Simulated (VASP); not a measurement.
**GaAs: GW quasiparticle gap**

Aim: the quasiparticle gap of GaAs, and what it costs to get it. The cell is of the wurtzite type, one of the forms listed for this formula. The start is a computed cell from the Materials Project.

Program: VASP 6.6.1. Level of theory: LDA; plane waves and PAW (As, Ga_d), in the first sound run; inputs show where later runs differ. Results are calculated unless marked as measured.

### Step 1. The structure

The structure is hexagonal, space group P6_3mc (No. 186). The conventional cell has a = 3.994 Å, b = 3.994 Å, c = 6.586 Å, α = 90.00°, β = 90.00°, γ = 120.00°. As has 4 Ga at 2.45 to 2.46 Å nearest. Ga has 4 As at 2.45 to 2.46 Å nearest. Farther neighbours are not listed.

As a file:

```cif
data_structure
_symmetry_space_group_name_H-M 'P 1'
_symmetry_Int_Tables_number 1
_cell_length_a 3.9936
_cell_length_b 3.9936
_cell_length_c 6.5861
_cell_angle_alpha 90.000
_cell_angle_beta 90.000
_cell_angle_gamma 120.000
_cell_volume 90.97
loop_
_atom_site_label
_atom_site_type_symbol
_atom_site_fract_x
_atom_site_fract_y
_atom_site_fract_z
_atom_site_occupancy
As1 As 0.66667 0.33333 0.87402 1
As2 As 0.33333 0.66667 0.37402 1
Ga3 Ga 0.66667 0.33333 0.49998 1
Ga4 Ga 0.33333 0.66667 0.99998 1
```

### Step 2. Relaxation

The atoms are relaxed first inside the given cell, which is kept (ISIF = 2), since band edges depend on the positions.

INCAR reads:

```
SYSTEM = GaAs
PREC = Accurate
ENCUT = 400
EDIFF = 1E-06
NELM = 100
ISMEAR = 0
SIGMA = 0.05
LREAL = .FALSE.
ALGO = Normal
GGA = CA
NBANDS = 24
LWAVE = .FALSE.
LCHARG = .FALSE.
KPAR = 8
IBRION = 2
NSW = 60
ISIF = 2
EDIFFG = -0.01
```

POSCAR reads:

```
GaAs
1.0
    3.9935904432      0.0000000000      0.0000000000
   -1.9967952216      3.4585507761      0.0000000000
    0.0000000000      0.0000000000      6.5861091900
As Ga
2 2
Direct
    0.6666666667      0.3333333333      0.8740159000
    0.3333333333      0.6666666667      0.3740159000
    0.6666666667      0.3333333333      0.4999841000
    0.3333333333      0.6666666667      0.9999841000
```

KPOINTS reads:

```
Automatic mesh
0
Gamma
6 6 3
0 0 0
```

PAW data sets: As and Ga_d (PBE family, release 64).

Started as:

```bash
$ mpirun -np 8 vasp_std
```

The program printed:

```text
[banner, memory and clock lines left out]
running    8 mpi-ranks, on    1 nodes
 distrk:  each k-point on    1 cores,    8 groups
 distr:  one band on    1 cores,    1 groups

 POSCAR found type information on POSCAR AsGa
 POSCAR found :  2 types and       4 ions
|                                                                             |
|           W    W    AA    RRRRR   N    N  II  N    N   GGGG   !!!           |
|           W    W   A  A   R    R  NN   N  II  NN   N  G    G  !!!           |
|           W    W  A    A  R    R  N N  N  II  N N  N  G       !!!           |
|           W WW W  AAAAAA  RRRRR   N  N N  II  N  N N  G  GGG   !            |
|           WW  WW  A    A  R   R   N   NN  II  N   NN  G    G                |
|           W    W  A    A  R    R  N    N  II  N    N   GGGG   !!!           |
|                                                                             |
|     For optimal performance we recommend to set                             |
|       NCORE = 2 up to number-of-cores-per-socket                            |
|     NCORE specifies how many cores store one orbital (NPAR=cpu/NCORE).      |
|     This setting can greatly improve the performance of VASP for DFT.       |
|     The default, NCORE=1 might be grossly inefficient on modern             |
|     multi-core architectures or massively parallel machines. Do your        |
|     Unfortunately you need to use the default for GW and RPA                |
|     calculations (for HF NCORE is supported but not extensively tested      |
|     yet).                                                                   |
|                                                                             |

|                                                                             |
|               ----> ADVICE to this user running VASP <----                  |
|                                                                             |
|     You enforced a specific xc type in the INCAR file but a different       |
|     [... a line on the potential file left out ...]
|     I HOPE YOU KNOW WHAT YOU ARE DOING!                                     |
|                                                                             |

 LDA part: xc-table for (Slater(with rela. corr.)+CA(PZ))
 , standard interpolation
 POSCAR, INCAR and KPOINTS ok, starting setup
 FFT: planning ... GRIDC
 FFT: planning ... GRID_SOFT
 FFT: planning ... GRID
 WAVECAR not read
 entering main loop
       N       E                     dE             d eps       ncg     rms          rms(c)
DAV:   1     0.213223400229E+03    0.21322E+03   -0.15127E+04   680   0.179E+03
DAV:   2     0.355588282610E+01   -0.20967E+03   -0.20414E+03   736   0.411E+02
DAV:   3    -0.192037443054E+02   -0.22760E+02   -0.22591E+02   840   0.114E+02
DAV:   4    -0.197771638541E+02   -0.57342E+00   -0.57301E+00   800   0.206E+01
DAV:   5    -0.197884021804E+02   -0.11238E-01   -0.11237E-01   848   0.256E+00    0.416E+00
DAV:   6    -0.193620094392E+02    0.42639E+00   -0.74049E-01   976   0.135E+01    0.230E+00
DAV:   7    -0.192802515112E+02    0.81758E-01   -0.28321E-01   808   0.327E+00    0.728E-01
DAV:   8    -0.192745494227E+02    0.57021E-02   -0.44930E-02   824   0.272E+00    0.181E-01
DAV:   9    -0.192742997766E+02    0.24965E-03   -0.48691E-03   872   0.118E+00    0.665E-02
DAV:  10    -0.192742890397E+02    0.10737E-04   -0.52607E-04   824   0.229E-01    0.274E-02
DAV:  11    -0.192743111890E+02   -0.22149E-04   -0.86707E-05   984   0.865E-02    0.108E-02
DAV:  12    -0.192743078012E+02    0.33878E-05   -0.18286E-05   840   0.437E-02    0.673E-03
DAV:  13    -0.192743081354E+02   -0.33420E-06   -0.55289E-06   696   0.901E-03
   1 F= -.19274308E+02 E0= -.19274308E+02  d E =-.192743E+02
 curvature:   0.00 expect dE= 0.000E+00 dE for cont linesearch  0.000E+00
 trial: gam= 0.00000 g(F)=  0.385E-05 g(S)=  0.000E+00 ort = 0.000E+00 (trialstep = 0.100E+01)
 search vector abs. value=  0.385E-05
 reached required accuracy - stopping structural energy minimisation
```

Elapsed: 2.8 s, on 8 MPI ranks of Intel Xeon 6975P-C (Granite Rapids), shared host; peak memory 1.3 GiB; 16 s of CPU time.

Lines that name or quote the potential files are left out of all logs, and their timing lines are given in words.

OUTCAR, selected parts (step 2):

```text
ion  position               nearest neighbor table
   1  0.667  0.333  0.874-   4 2.45   4 2.45   4 2.45   3 2.46
   2  0.333  0.667  0.374-   3 2.45   3 2.45   3 2.45   4 2.46
   3  0.667  0.333  0.500-   2 2.45   2 2.45   2 2.45   1 2.46
   4  0.333  0.667  1.000-   1 2.45   1 2.45   1 2.45   2 2.46

  LATTYP: Found a hexagonal cell.
 ALAT       =     3.9935904432
 C/A-ratio  =     1.6491699096

 Subroutine GETGRP returns: Found 12 space group operations
 (whereof  6 operations were pure point group operations)

The static configuration has the point symmetry C_3v.
 The point group associated with its full space group is C_6v.

 Found     14 irreducible k-points:

   k-points           NKPTS =     14   k-points in BZ     NKDIM =     14   number of bands    NBANDS=     24

   dimension x,y,z NGX =    28 NGY =   28 NGZ =   48
   dimension x,y,z NGXF=    56 NGYF=   56 NGZF=   96

   ENCUT  =  400.0 eV  29.40 Ry    5.42 a.u.   6.51  6.51 10.74*2*pi/ulx,y,z

   NELECT =      36.0000    total number of electrons

 k-points in reciprocal lattice and weights: Automatic mesh
   0.00000000  0.00000000  0.00000000       0.009
   0.16666667  0.00000000  0.00000000       0.056
   0.33333333  0.00000000  0.00000000       0.056
   0.50000000  0.00000000  0.00000000       0.028
   0.16666667  0.16666667  0.00000000       0.056
   0.33333333  0.16666667  0.00000000       0.111
   0.33333333  0.33333333  0.00000000       0.019
   0.00000000  0.00000000  0.33333333       0.019
   0.16666667  0.00000000  0.33333333       0.111
[...]
0.33333333  0.16666667  0.33333333       0.222
   0.33333333  0.33333333  0.33333333       0.037

 average (electrostatic) potential at core
       1 -50.1854       2 -50.1854       3 -66.1186       4 -66.1186

 E-fermi :   3.8331

 k-point     1 :       0.0000    0.0000    0.0000
  band No.  band energies     occupation
    ...
     14       2.4266      2.00000
     15       2.4266      2.00000
     16       3.4946      2.00000
     17       3.6844      1.99997
     18       3.6844      1.99997
     19       3.9760      0.00005
     20       4.2499      0.00000
     21       7.0918      0.00000
     22       7.0918      0.00000
     23       7.4545      0.00000
    ...

 k-point     2 :       0.1667    0.0000    0.0000
  band No.  band energies     occupation
    ...
     14       0.6129      2.00000
     15       1.3076      2.00000
     16       1.9278      2.00000
     17       3.1069      2.00000
     18       3.3192      2.00000
     19       5.3594      0.00000
     20       5.6391      0.00000
     21       7.2167      0.00000
     22       7.6767      0.00000
     23       7.8377      0.00000
    ...

 k-point     3 :       0.3333    0.0000    0.0000
  band No.  band energies     occupation
    ...
     14      -1.0432      2.00000
     15      -0.5968      2.00000
     16       1.2218      2.00000
     17       2.0195      2.00000
     18       2.7074      2.00000
     19       5.0919      0.00000
     20       5.9403      0.00000
     21       7.5621      0.00000
     22       8.1806      0.00000
     23       8.3144      0.00000
    ...

  Total       -1.2411212     -1.2411212     -1.3226243      0.0000000      0.0000000      0.0000000
  in kB      -21.8593965    -21.8593965    -23.2948801      0.0000000      0.0000000      0.0000000
  external PRESSURE =     -22.3378910 kB  Pullay stress =       0.0000000 kB

  energy-cutoff  :      400.00
  volume of cell :       90.97
      direct lattice vectors                 reciprocal lattice vectors
     3.993590443  0.000000000  0.000000000     0.250401240  0.144569223  0.000000000
    -1.996795222  3.458550776  0.000000000     0.000000000  0.289138447  0.000000000
     0.000000000  0.000000000  6.586109190     0.000000000  0.000000000  0.151834713

 POSITION                                       TOTAL-FORCE (eV/Angst)
 -----------------------------------------------------------------------------------
      1.99680      1.15285      5.75636         0.000000      0.000000     -0.004465
     -0.00000      2.30570      2.46331         0.000000      0.000000     -0.004465
      1.99680      1.15285      3.29295        -0.000000      0.000000      0.004465
     -0.00000      2.30570      6.58600        -0.000000     -0.000000      0.004465
 -----------------------------------------------------------------------------------
    total drift:                               -0.000000     -0.000000      0.000255

  FREE ENERGIE OF THE ION-ELECTRON SYSTEM (eV)
  ---------------------------------------------------
  free  energy   TOTEN  =       -19.2743081354 eV

  energy  without entropy=      -19.2743079859  energy(sigma->0) =      -19.27430806

 reached required accuracy - stopping structural energy minimisation

[... 3 further parts left out ...]
```

CONTCAR:

```
GaAs
   1.00000000000000
     3.9935904432000000    0.0000000000000000    0.0000000000000000
    -1.9967952216000000    3.4585507761000001    0.0000000000000000
     0.0000000000000000    0.0000000000000000    6.5861091900000002
  As              Ga
     2     2
Direct
     0.6666666667000030    0.3333333332999970    0.8740159000000034
     0.3333333332999970    0.6666666667000030    0.3740159000000034
     0.6666666667000030    0.3333333332999970    0.4999840999999989
     0.3333333332999970    0.6666666667000030    0.9999840999999989
```

The PAW data sets were made with PBE, though LDA sets exist; this is a small mismatch. The run keeps the 12 symmetry operations of its start, so it cannot find a distortion of lower symmetry.

Hardly anything moved in the relaxation; the energy changed by under 0.2 meV an atom.

This step gave:

- free energy (TOTEN): -19.27 eV
- Fermi energy: 3.833 eV
- pressure: -2.234 GPa

At LDA, with these data sets, the largest force is down to 0.0045 eV/Å.

(Part 1 of 4 ends here.)

[Lines on the potential files, build, host, timing and source positions are cut from VASP's logs without a mark.]

[Logs are printed without paths, hosts, clocks, repeated set-up lines and the standing remarks that a program may print on its own settings, such as how far it seeks lower states.]

[Hosts, paths, dates, database ids (printed as entryN), source tags and the programs' standing remarks are cut or masked in the printed files.]

[Pressures printed for these runs are not shown converged in the cutoff: they can be off by several GPa and have the wrong sign.]

[In band tables of VASP the shares of atoms and orbitals are scaled to a sum of 1 inside the atoms' spheres.]
